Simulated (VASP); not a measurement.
# LiPb (Pm-3m) in VASP: further runs

Runs on LiPb. Level: r2SCAN. Tasks: single point.

All numbers are computed with VASP 6.6.1; they aren't measurements. Logs are shortened: lines on timing, memory, paths and dates and some standing lists are left out, and cuts for length are marked.

**1. The cell of the first run**

Symmetry: Pm-3m, No. 221, cubic system. Conventional cell: a = 3.522 Å, b = 3.522 Å, c = 3.522 Å, α = 90.00°, β = 90.00°, γ = 90.00°. Within 4.0 Å of Li (site symmetry m-3m) lie 8 Pb at 3.05 Å and 6 Li at 3.52 Å. Pb (site symmetry m-3m) has 8 Li at 3.05 Å and 6 Pb at 3.52 Å within 4.0 Å.

**2. Single point, r2SCAN**

Input file POSCAR:

```
LiPb
1.0
    3.5220000000      0.0000000000      0.0000000000
    0.0000000000      3.5220000000      0.0000000000
    0.0000000000      0.0000000000      3.5220000000
Li Pb
1 1
Direct
    0.5000000000      0.5000000000      0.5000000000
    0.0000000000      0.0000000000      0.0000000000
```

Input file INCAR.step1:

```
PREC     = Accurate       # precision mode
ENCUT    = 520            # plane-wave cutoff, eV
ISMEAR   = 0              # smearing method
SIGMA    = 0.15           # smearing width, eV
LREAL    = False          # projectors in reciprocal space
LASPH    = True           # aspherical terms in the spheres
NELM     = 60             # most SCF steps
NBANDS   = 16             # bands
GGA      = PE             # functional
ALGO     = Normal         # electronic algorithm
EDIFF    = 1E-4           # SCF threshold, eV
LWAVE    = True           # write WAVECAR
LCHARG   = False          # write CHGCAR
```

Input file INCAR.step2:

```
PREC     = Accurate       # precision mode
ENCUT    = 520            # plane-wave cutoff, eV
EDIFF    = 1E-7           # SCF threshold, eV
ISMEAR   = 0              # smearing method
SIGMA    = 0.15           # smearing width, eV
LREAL    = False          # projectors in reciprocal space
LASPH    = True           # aspherical terms in the spheres
NELM     = 60             # most SCF steps
ALGO     = Normal         # electronic algorithm
ISIF     = 2              # what is computed and relaxed
LWAVE    = False          # write WAVECAR
LCHARG   = False          # write CHGCAR
METAGGA  = R2SCAN         # meta-GGA
LMIXTAU  = True         
NBANDS   = 16             # bands
ISTART   = 1
```

Input file KPOINTS:

```
regular mesh
0
Gamma
  14 14 14
```

Potentials or basis: VASP PAW PBE potentials, release 64 (Li_sv, Pb_d).

Started as:

```console
$ cat potpaw_PBE.64/Li_sv/POTCAR potpaw_PBE.64/Pb_d/POTCAR > POTCAR
$ cp INCAR.step1 INCAR
$ mpirun -np 1 vasp_std > vasp.out
$ cp INCAR.step2 INCAR
$ mpirun -np 1 vasp_std > vasp.out
```

OUTCAR:

```text
PREC = Accurate
   ENCUT = 520
   EDIFF = 1E-7
   ISMEAR = 0
   LREAL = False
   LASPH = True
   NELM = 60
   ISIF = 2
   METAGGA = R2SCAN
   ISTART = 1

 ion  position               nearest neighbor table
   1  0.500  0.500  0.500-   2 3.05   2 3.05   2 3.05   2 3.05   2 3.05   2 3.05   2 3.05   2 3.05

   2  0.000  0.000  0.000-   1 3.05   1 3.05   1 3.05   1 3.05   1 3.05   1 3.05   1 3.05   1 3.05

  LATTYP: Found a simple cubic cell.
 ALAT       =     3.5220000000

  Lattice vectors:

 A1 = (   3.5220000000,   0.0000000000,   0.0000000000)
 A2 = (   0.0000000000,   3.5220000000,   0.0000000000)
 A3 = (   0.0000000000,   0.0000000000,   3.5220000000)

Analysis of symmetry for initial positions (statically):
=====================================================================
 Subroutine PRICEL returns:
 Original cell was already a primitive cell.

 Routine SETGRP: Setting up the symmetry group for a
 simple cubic supercell.

 Subroutine GETGRP returns: Found 48 space group operations
 (whereof 48 operations were pure point group operations)
 out of a pool of 48 trial point group operations.

The static configuration has the point symmetry O_h .

Analysis of symmetry for dynamics (positions and initial velocities):
=====================================================================
 Subroutine PRICEL returns:
 Original cell was already a primitive cell.

 Routine SETGRP: Setting up the symmetry group for a
 simple cubic supercell.

 Subroutine GETGRP returns: Found 48 space group operations
 (whereof 48 operations were pure point group operations)
 out of a pool of 48 trial point group operations.

The dynamic configuration has the point symmetry O_h .

 Subroutine INISYM returns: Found 48 space group operations
 (whereof 48 operations are pure point group operations),
 and found     1 'primitive' translations

----------------------------------------------------------------------------------------

                                     Primitive cell

  volume of cell :      43.6886

  direct lattice vectors                    reciprocal lattice vectors
     3.522000000  0.000000000  0.000000000     0.283929585  0.000000000  0.000000000
     0.000000000  3.522000000  0.000000000     0.000000000  0.283929585  0.000000000
     0.000000000  0.000000000  3.522000000     0.000000000  0.000000000  0.283929585

  length of vectors
     3.522000000  3.522000000  3.522000000     0.283929585  0.283929585  0.283929585

  position of ions in fractional coordinates (direct lattice)
     0.500000000  0.500000000  0.500000000
     0.000000000  0.000000000  0.000000000

  ion indices of the primitive-cell ions
   primitive index   ion index
                 1           1
                 2           2

----------------------------------------------------------------------------------------

 KPOINTS: regular mesh

Automatic generation of k-mesh.
 Grid dimensions read from file:
 generate k-points for:   14   14   14

 Generating k-lattice:

  Cartesian coordinates                     Fractional coordinates (reciprocal lattice)
     0.020280685  0.000000000  0.000000000     0.071428571  0.000000000  0.000000000
     0.000000000  0.020280685  0.000000000     0.000000000  0.071428571  0.000000000
     0.000000000  0.000000000  0.020280685     0.000000000  0.000000000  0.071428571

  Length of vectors
     0.020280685  0.020280685  0.020280685

  Shift w.r.t. Gamma in fractional coordinates (k-lattice)
     0.000000000  0.000000000  0.000000000

 Subroutine IBZKPT returns following result:
 ===========================================

 Found    120 irreducible k-points:

 Following reciprocal coordinates:
            Coordinates               Weight
  0.000000  0.000000  0.000000      1.000000
  0.071429  0.000000  0.000000      6.000000
  0.142857  0.000000  0.000000      6.000000
  0.214286  0.000000  0.000000      6.000000
  0.285714  0.000000  0.000000      6.000000
  0.357143  0.000000  0.000000      6.000000
[... 16 lines left out ...]
  0.285714  0.214286  0.000000     24.000000
  0.357143  0.214286  0.000000     24.000000
 [... further k-points ...]
   k-points           NKPTS =    120   k-points in BZ     NKDIM =    120   number of bands    NBANDS=     16
   number of dos      NEDOS =    301   number of ions     NIONS =      2
   total plane-waves  NPLWV =  21952
   dimension x,y,z NGX =    28 NGY =   28 NGZ =   28
   dimension x,y,z NGXF=    56 NGYF=   56 NGZF=   56
   ions per type =               1   1
   NGX,Y,Z   is equivalent  to a cutoff of  13.22, 13.22, 13.22 a.u.
   NGXF,Y,Z  is equivalent  to a cutoff of  26.43, 26.43, 26.43 a.u.
 SYSTEM =  unknown system
   PREC   = accura    normal or accurate (medium, high low for compatibility)
   ISTART =      1    job   : 0-new  1-cont  2-samecut
   ICHARG =      0    charge: 1-file 2-atom 10-const
   ISPIN  =      1    spin polarized calculation?
   LNONCOLLINEAR =      F non collinear calculations
   LSORBIT =      F    spin-orbit coupling
   LASPH  =      T    aspherical Exc in radial PAW
   ENCUT  =  520.0 eV  38.22 Ry    6.18 a.u.   6.55  6.55  6.55*2*pi/ulx,y,z
   NELM   =     60;   NELMIN=  2; NELMDL=  0     # of ELM steps
   EDIFF  = 0.1E-06   stopping-criterion for ELM
   LREAL  =      F    real-space projection
   EDIFFG = 0.1E-05   stopping-criterion for IOM
   NSW    =      0    number of steps for IOM
   IBRION =     -1    ionic relax: 0-MD 1-quasi-New 2-CG
   NFREE  =      0    steps in history (QN), initial steepest desc. (CG)
   ISIF   =      2    stress and relaxation
   ISYM   =      2    0-nonsym 1-usesym 2-fastsym
   POTIM  = 0.5000    time-step for ionic-motion
   TEBEG  =    0.0;   TEEND  =   0.0 temperature during run
   PSTRESS=    0.0 pullay stress
   NELECT =      17.0000    total number of electrons
   NUPDOWN=      -1.0000    fix difference up-down
   EMIN   =  10.00;   EMAX   =-10.00  energy-range for DOS
   EFERMI =   0.00;   METHOD = LEGACY
   ISMEAR =     0;   SIGMA  =   0.15  broadening in eV -4-tet -1-fermi 0-gaus
   EFERMI_NEDOS =   21; number of points for ismear=-14 and -15
   IALGO  =     38    algorithm
   IMIX   =      4    mixing-type and parameters
     AMIX     =   0.40;   BMIX     =  1.00
     AMIX_MAG =   1.60;   BMIX_MAG =  1.00
  volume/ion in A,a.u.               =      21.84       147.41
  Fermi-wavevector in a.u.,A,eV,Ry     =   1.195185  2.258572 19.435475  1.428467
  Thomas-Fermi vector in A             =   2.331157
   LORBIT       =      0    0 simple, 1 ext, 2 COOP (PROOUT), +10 PAW based schemes
   METAGGA = R2SCAN    functional components
   LHFCALC =     F    Hartree Fock is set to
   AEXX    =    0.0000 exact exchange contribution
   IVDW    =     0    specifies the selected vdW correction
   LEPSILON=     F    determine dielectric tensor
   LRPA    =     F    only Hartree local field effects (RPA)
 non-spin polarized calculation
 Gauss-broadening in eV      SIGMA  =   0.15
  energy-cutoff  :      520.00
  volume of cell :       43.69
 maximum number of plane-waves:      1208
 NGX is ok and might be reduce to    28
   NGX = 13   NGY = 13   NGZ = 13

 number of electron      17.0000015 magnetization

 Free energy of the ion-electron system (eV)
  ---------------------------------------------------
  ext. energy  EPLUGINS =         0.00000000
  ---------------------------------------------------
  free energy    TOTEN  =       -59.33526194 eV

  energy without entropy =      -59.32752028  energy(sigma->0) =      -59.33139111

 E-fermi :   5.6414     XC(G=0): -10.2528

 val. band max:        5.6384651049   @ k =   0.2857   0.2143   0.0000
 cond. band min:       5.6464988057   @ k =   0.3571   0.2857   0.2857
 fundamental gap:      0.0080337008
 Fermi energy:         5.6414254879

 k-point     1 :       0.0000    0.0000    0.0000
  band No.  band energies     occupation
      1     -42.8813      2.00000
      2     -11.8687      2.00000
      3     -11.8687      2.00000
      4     -11.5890      2.00000
      5     -11.5890      2.00000
      6     -11.5890      2.00000
[... 8 lines left out ...]
     15      19.7537      0.00000
     16      19.7537      0.00000

 k-point     2 :       0.0714    0.0000    0.0000
  band No.  band energies     occupation
      1     -42.8813      2.00000
      2     -11.8679      2.00000
      3     -11.8565      2.00000
      4     -11.5935      2.00000
      5     -11.5935      2.00000
      6     -11.5886      2.00000
[... 8 lines left out ...]
     15      19.3894      0.00000
     16      19.5039      0.00000

 k-point     3 :       0.1429    0.0000    0.0000
  band No.  band energies     occupation
      1     -42.8810      2.00000
      2     -11.8655      2.00000
      3     -11.8221      2.00000
      4     -11.6060      2.00000
      5     -11.6060      2.00000
      6     -11.5875      2.00000
[... 8 lines left out ...]
     15      18.4160      0.00000
     16      18.9322      0.00000

 k-point     4 :       0.2143    0.0000    0.0000
  band No.  band energies     occupation
      1     -42.8807      2.00000
      2     -11.8620      2.00000
      3     -11.7728      2.00000
      4     -11.6240      2.00000
      5     -11.6240      2.00000
      6     -11.5859      2.00000
[... 8 lines left out ...]
     15      17.2099      0.00000
     16      18.4175      0.00000
[... 324 lines left out ...]
 k-point    22 :       0.2143    0.2143    0.0000
  band No.  band energies     occupation
      1     -42.8803      2.00000
      2     -11.8134      2.00000
      3     -11.7150      2.00000
      4     -11.6634      2.00000
      5     -11.6216      2.00000
      6     -11.6190      2.00000
[... 8 lines left out ...]
     15      17.3294      0.00000
     16      17.5407      0.00000

 k-point    23 :       0.2857    0.2143    0.0000
  band No.  band energies     occupation
      1     -42.8800      2.00000
      2     -11.8020      2.00000
      3     -11.6857      2.00000
      4     -11.6659      2.00000
      5     -11.6399      2.00000
      6     -11.6181      2.00000
[... 8 lines left out ...]
     15      17.3927      0.00000
     16      19.1044      0.00000

 k-point    24 :       0.3571    0.2143    0.0000
  band No.  band energies     occupation
      1     -42.8797      2.00000
      2     -11.7952      2.00000
      3     -11.7058      2.00000
      4     -11.6574      2.00000
      5     -11.6184      2.00000
      6     -11.6162      2.00000
[... 8 lines left out ...]
     15      17.8311      0.00000
     16      19.9013      0.00000

 [... further k-points ...]

------------------------ aborting loop because EDIFF is reached ----------------------------------------

  FORCE on cell =-STRESS in cart. coord.  units (eV):
  Direction    XX          YY          ZZ          XY          YZ          ZX
  --------------------------------------------------------------------------------------
  -------------------------------------------------------------------------------------
  Total        0.0958662      0.0958662      0.0958662     -0.0000000      0.0000000     -0.0000000
  in kB        3.5156687      3.5156687      3.5156687     -0.0000000      0.0000000     -0.0000000
  external PRESSURE =       3.5156687 kB  Pullay stress =       0.0000000 kB

 VOLUME and BASIS-vectors are now :
 -----------------------------------------------------------------------------
  energy-cutoff  :      520.00
  volume of cell :       43.69
      direct lattice vectors                 reciprocal lattice vectors
     3.522000000  0.000000000  0.000000000     0.283929585  0.000000000  0.000000000
     0.000000000  3.522000000  0.000000000     0.000000000  0.283929585  0.000000000
     0.000000000  0.000000000  3.522000000     0.000000000  0.000000000  0.283929585

 POSITION                                       TOTAL-FORCE (eV/Angst)
 -----------------------------------------------------------------------------------
      1.76100      1.76100      1.76100         0.000000      0.000000      0.000000
      0.00000      0.00000      0.00000         0.000000      0.000000      0.000000
 -----------------------------------------------------------------------------------
    total drift:                                0.000000      0.000000      0.000000

  FREE ENERGIE OF THE ION-ELECTRON SYSTEM (eV)
  ---------------------------------------------------
  free  energy   TOTEN  =       -59.3352619442 eV

  energy  without entropy=      -59.3275202807  energy(sigma->0) =      -59.33139111
```

Wall time 4.5 min (1 thread of AMD EPYC 7R13 (Zen 3), shared host); peak memory 0.2 GiB.

Results:

| Property | Result |
| --- | --- |
| Free energy | -59.3353 eV |
| Band gap on the k mesh | zero (an odd number of electrons rules out a gap without spin polarisation) |

Caveat: the cutoff is under 1.25 times the usual one of these potentials, so pressure, stress and relaxed cells hold a basis-set (Pulay) error; the PAW data sets were made with another functional, which shifts forces and pressure a little; spin-orbit coupling is left out, which moves the levels of the heavy elements.

(Part 1 of 2 ends here.)

The gap in the log of VASP goes by the Fermi energy; the results here count the filled bands.